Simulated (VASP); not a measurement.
# Ti2GeC (P6_3/mmc) in VASP: notebook, part 2 of 2

VASP 6.6.1. Earlier steps stand in the parts before.

## 3. Relaxation of cell and atoms, PBEsol

This run uses another cell than the first one, of 13.33 Å³/atom, 1.023 times its volume.

File INCAR:

```
SYSTEM = Ti2GeC
  PREC = Accurate
  ENCUT = 600
  EDIFF = 1E-6
  ISMEAR = 0
  SIGMA = 0.1
  LREAL = .FALSE.
  LASPH = .TRUE.
  NELM = 100
  ALGO = Normal
  ISIF = 3
  LWAVE = .FALSE.
  LCHARG = .FALSE.
  GGA = PS
  IBRION = 2
  NSW = 90
  EDIFFG = -0.04
```

File KPOINTS:

```
Automatic mesh
0
G
  6 6 2
  0 0 0
```

File POSCAR:

```
Ti2GeC
1.0
    3.0872933698      0.0000000000      0.0000000000
   -1.5436466849      2.6736744872      0.0000000000
    0.0000000000      0.0000000000     12.9156108500
Ti Ge C
4 2 2
Direct
    0.6666666700      0.3333333300      0.5893409200
    0.3333333300      0.6666666700      0.4106590800
    0.3333333300      0.6666666700      0.0893409200
    0.6666666700      0.3333333300      0.9106590800
    0.6666666700      0.3333333300      0.2500000000
    0.3333333300      0.6666666700      0.7500000000
    0.0000000000      0.0000000000      0.5000000000
    0.0000000000      0.0000000000      0.0000000000
```

Potentials or basis: VASP PAW PBE potentials, release 64 (Ti_sv, Ge_d, C).

Started as:

```bash
cat potpaw_PBE.64/Ti_sv/POTCAR potpaw_PBE.64/Ge_d/POTCAR potpaw_PBE.64/C/POTCAR > POTCAR
mpirun -np 1 vasp_std > vasp.out
```

OUTCAR:

```text
SYSTEM = Ti2GeC
   PREC = Accurate
   ENCUT = 600
   EDIFF = 1E-6
   ISMEAR = 0
   LREAL = .FALSE.
   LASPH = .TRUE.
   NELM = 100
   ISIF = 3
   GGA = PS
   IBRION = 2
   NSW = 90
   EDIFFG = -0.04

 ion  position               nearest neighbor table
   1  0.667  0.333  0.589-   7 2.12   7 2.12   7 2.12   6 2.74   6 2.74   6 2.74   2 2.92   2 2.92
                             2 2.92
   2  0.333  0.667  0.411-   7 2.12   7 2.12   7 2.12   5 2.74   5 2.74   5 2.74   1 2.92   1 2.92
                             1 2.92
   3  0.333  0.667  0.089-   8 2.12   8 2.12   8 2.12   5 2.74   5 2.74   5 2.74   4 2.92   4 2.92
                             4 2.92
   4  0.667  0.333  0.911-   8 2.12   8 2.12   8 2.12   6 2.74   6 2.74   6 2.74   3 2.92   3 2.92
                             3 2.92
   5  0.667  0.333  0.250-   2 2.74   3 2.74   2 2.74   3 2.74   2 2.74   3 2.74
   6  0.333  0.667  0.750-   1 2.74   4 2.74   1 2.74   4 2.74   1 2.74   4 2.74
   7  0.000  0.000  0.500-   1 2.12   2 2.12   1 2.12   2 2.12   1 2.12   2 2.12
   8  0.000  0.000  0.000-   3 2.12   4 2.12   4 2.12   3 2.12   4 2.12   3 2.12

  LATTYP: Found a hexagonal cell.
 ALAT       =     3.0872933698
 C/A-ratio  =     4.1834737756

  Lattice vectors:

 A1 = (   3.0872933698,   0.0000000000,   0.0000000000)
 A2 = (  -1.5436466849,   2.6736744872,   0.0000000000)
 A3 = (   0.0000000000,   0.0000000000,  12.9156108500)

Analysis of symmetry for initial positions (statically):
[... 169 lines left out ...]

 number of electron      84.0000003 magnetization

 Free energy of the ion-electron system (eV)
  ---------------------------------------------------
  ext. energy  EPLUGINS =         0.00000000
  ---------------------------------------------------
  free energy    TOTEN  =       -69.60258729 eV

  energy without entropy =      -69.57481487  energy(sigma->0) =      -69.58870108

------------------------ aborting loop because EDIFF is reached ----------------------------------------

  FORCE on cell =-STRESS in cart. coord.  units (eV):
  Direction    XX          YY          ZZ          XY          YZ          ZX
  --------------------------------------------------------------------------------------
  -------------------------------------------------------------------------------------
  Total       -2.5378047     -2.5378047     -2.9009855      0.0000000      0.0000000     -0.0000000
  in kB      -38.1388322    -38.1388322    -43.5968148      0.0000000      0.0000000     -0.0000000
  external PRESSURE =     -39.9581597 kB  Pullay stress =       0.0000000 kB
[... 155 lines left out ...]
--------------------------------------- Ionic step        5  -------------------------------------------

 number of electron      83.9999999 magnetization

 Free energy of the ion-electron system (eV)
  ---------------------------------------------------
  ext. energy  EPLUGINS =         0.00000000
  ---------------------------------------------------
  free energy    TOTEN  =       -69.63283797 eV

  energy without entropy =      -69.60597257  energy(sigma->0) =      -69.61940527

 E-fermi :   9.0779     XC(G=0): -12.4097

 val. band max:        9.0547051327   @ k =   0.1667   0.1667   0.5000
 cond. band min:       9.1409852605   @ k =   0.0000   0.0000   0.0000
 fundamental gap:      0.0862801278
 Fermi energy:         9.0778910732

 k-point     1 :       0.0000    0.0000    0.0000
  band No.  band energies     occupation
      1     -47.4472      2.00000
      2     -47.4468      2.00000
      3     -47.3732      2.00000
      4     -47.3729      2.00000
      5     -24.0942      2.00000
      6     -24.0840      2.00000
[... 766 lines left out ...]
  FREE ENERGIE OF THE ION-ELECTRON SYSTEM (eV)
  ---------------------------------------------------
  free  energy   TOTEN  =       -69.6328379652 eV

  energy  without entropy=      -69.6059725701  energy(sigma->0) =      -69.61940527

 reached required accuracy - stopping structural energy minimisation
```

OSZICAR:

```text
N       E                     dE             d eps       ncg     rms          rms(c)
DAV:   1     0.114326478987E+04    0.11433E+04   -0.44103E+04  1696   0.373E+03
DAV:   2     0.153650020752E+03   -0.98961E+03   -0.96820E+03  1400   0.915E+02
[... 48 lines left out ...]
DAV:   2    -0.696329849721E+02   -0.11579E-02   -0.23958E-02  1546   0.945E-01    0.110E-01
DAV:   3    -0.696328523338E+02    0.13264E-03   -0.15737E-03  1872   0.327E-01    0.454E-02
DAV:   4    -0.696328265564E+02    0.25777E-04   -0.28393E-04  2026   0.981E-02    0.170E-02
DAV:   5    -0.696328311684E+02   -0.46120E-05   -0.46556E-05  2000   0.342E-02    0.153E-02
DAV:   6    -0.696328339835E+02   -0.28152E-05   -0.75031E-06  1500   0.165E-02    0.954E-03
DAV:   7    -0.696328378246E+02   -0.38411E-05   -0.81832E-06  1654   0.133E-02    0.161E-03
DAV:   8    -0.696328379652E+02   -0.14059E-06   -0.10265E-06   906   0.565E-03
   5 F= -.69632838E+02 E0= -.69619405E+02  d E =-.346015E-03
```

Wall time 4.3 min (1 thread of Intel Xeon 6975P-C (Granite Rapids), shared host); peak memory 0.33 GiB.

Results:

| Item | Value |
| --- | --- |
| Free energy | -69.6328 eV |
| Relaxed volume | 13.03 Å³/atom |
| Relaxed cell | a = 3.065 Å, b = 3.065 Å, c = 12.815 Å, α = 90.00°, β = 90.00°, γ = 120.00° |
| Space group after relaxing (to 0.05 Å) | P6_3/mmc (No. 194) |
| Energy gained by relaxing | 3.8 meV/atom |
| Ionic steps | 5 |
| Pressure after relaxing | 0.0 GPa |
| Largest force after relaxing | 0.015 eV/Å |
| Band gap on the k mesh | zero (band 42 reaches 9.65 eV, above the bottom of band 43 at 8.40 eV) |

Forces in eV/Å, atoms in the order of the input:
```
Ti   0.000  0.000  0.015
Ti   0.000  0.000 -0.015
Ti   0.000  0.000  0.015
Ti   0.000  0.000 -0.015
Ge   0.000  0.000  0.000
Ge   0.000  0.000  0.000
C    0.000  0.000  0.000
C    0.000  0.000  0.000
```

Step by step:
| step | energy change (eV) | largest force (eV/Å) | pressure (GPa) | volume (Å³) |
| --- | --- | --- | --- | --- |
| 1 | 0.0000 | 0.1888 | -4.00 | 106.61 |
| 2 | 0.0219 | 0.4002 | 5.51 | 101.56 |
| 3 | -0.0299 | 0.0519 | -0.10 | 104.40 |
| 4 | -0.0299 | 0.0571 | -0.01 | 104.35 |
| 5 | -0.0303 | 0.0150 | 0.02 | 104.26 |

Final structure:
```cif
data_structure
_symmetry_space_group_name_H-M 'P 1'
_symmetry_Int_Tables_number 1
_cell_length_a 3.0650
_cell_length_b 3.0650
_cell_length_c 12.8154
_cell_angle_alpha 90.000
_cell_angle_beta 90.000
_cell_angle_gamma 120.000
_cell_volume 104.26
loop_
_atom_site_label
_atom_site_type_symbol
_atom_site_fract_x
_atom_site_fract_y
_atom_site_fract_z
_atom_site_occupancy
Ti1 Ti 0.66667 0.33333 0.58921 1
Ti2 Ti 0.33333 0.66667 0.41079 1
Ti3 Ti 0.33333 0.66667 0.08921 1
Ti4 Ti 0.66667 0.33333 0.91079 1
Ge1 Ge 0.66667 0.33333 0.25000 1
Ge2 Ge 0.33333 0.66667 0.75000 1
C1 C 0.00000 0.00000 0.50000 1
C2 C 0.00000 0.00000 0.00000 1
```

Caveat: the k points lie up to 0.39 Å⁻¹ apart in the final cell; the PAW data sets were made with another functional, which shifts forces and pressure a little.

## 4. Single point, PBEsol

This run uses another cell than the first one, of 13.00 Å³/atom, 0.998 times its volume.

File INCAR:

```
SYSTEM = Ti2GeC
PREC = Accurate
ENCUT = 520
EDIFF = 1E-6
ISMEAR = 0
SIGMA = 0.1
LREAL = .False.
LASPH = .True.
NELM = 100
ALGO = Normal
ISIF = 2
LWAVE = .False.
LCHARG = .False.
GGA = PS
NBANDS = 52
```

File KPOINTS:

```
regular mesh
0
Gamma
  12 12 4
  0 0 0
```

File POSCAR:

```
Ti2GeC
1.0
    3.0565707361      0.0000000000      0.0000000000
   -1.5282853681      2.6470679059      0.0000000000
    0.0000000000      0.0000000000     12.8574477142
Ti Ge C
4 2 2
Direct
    0.6666666667      0.3333333333      0.5892892299
    0.3333333333      0.6666666667      0.4107107701
    0.3333333333      0.6666666667      0.0892892299
    0.6666666667      0.3333333333      0.9107107701
    0.6666666667      0.3333333333      0.2500000000
    0.3333333333      0.6666666667      0.7500000000
    0.0000000000      0.0000000000      0.5000000000
    0.0000000000      0.0000000000      0.0000000000
```

Started as:

```bash
cat potpaw_PBE.64/Ti_sv/POTCAR potpaw_PBE.64/Ge_d/POTCAR potpaw_PBE.64/C/POTCAR > POTCAR
mpirun -np 1 vasp_std > vasp.out
```

It took 3.8 min on 1 thread of Intel Xeon 6975P-C (Granite Rapids), shared host; peak memory 0.39 GiB.

It converged, with:

| Quantity | Value |
| --- | --- |
| Free energy | -69.7396 eV |
| Pressure | 0.1 GPa |
| Largest force | 0.013 eV/Å |
| Band gap on the k mesh | zero (band 42 reaches 9.67 eV, above the bottom of band 43 at 8.37 eV) |

Forces on the atoms (eV/Å):
```
Ti   0.000  0.000  0.013
Ti   0.000  0.000 -0.013
Ti   0.000  0.000  0.013
Ti   0.000  0.000 -0.013
Ge   0.000  0.000  0.000
Ge   0.000  0.000  0.000
C    0.000  0.000  0.000
C    0.000  0.000  0.000
```

Levels at points of the mesh, in eV from the Fermi level:
| k point | band 39 | band 40 | band 41 | band 42 | band 43 | band 44 | band 45 | band 46 |
| --- | --- | --- | --- | --- | --- | --- | --- | --- |
| (0.00, 0.00, 0.00) | 0.02 | 0.48 | 0.54 | 0.54 | 0.60 | 0.60 | 1.30 | 1.30 |
| (0.50, 0.00, 0.00) | -2.22 | -2.04 | -1.65 | -1.54 | 1.04 | 1.69 | 2.12 | 2.15 |
| (0.00, 0.00, 0.50) | 0.29 | 0.29 | 0.57 | 0.57 | 0.57 | 0.57 | 1.41 | 1.41 |
| (0.50, 0.00, 0.50) | -2.12 | -2.12 | -1.59 | -1.59 | 1.36 | 1.36 | 1.96 | 1.96 |

Caveat: the PAW data sets were made with another functional, which shifts forces and pressure a little.

## 5. The runs side by side

```csv
task,cell,k mesh,cutoff (eV),gap on the mesh (eV),pressure (GPa),largest force (eV/Å)
single point,"a = 3.066, b = 3.066, c = 12.802 Å, angles 90.0, 90.0, 120.0°, 8 atoms",6 × 6 × 2,520,none,0.1,-
relaxation of cell and atoms,"relaxed from a = 3.087, b = 3.087, c = 12.916 Å, angles 90.0, 90.0, 120.0°, 8 atoms",6 × 6 × 2,600,none,0.0,0.02
single point,"a = 3.057, b = 3.057, c = 12.857 Å, angles 90.0, 90.0, 120.0°, 8 atoms",12 × 12 × 4,520,none,0.1,0.01
```

Alike in all rows: level PBEsol; potentials or basis VASP PAW PBE potentials, release 64 (Ti_sv, Ge_d, C); no spin polarisation; smearing gaussian 0.1 eV.

Caveats: some runs use coarse meshes; the PAW data sets were made with another functional, which shifts forces and pressure a little.

Absolute energies hang on the potentials; compare differences alone.
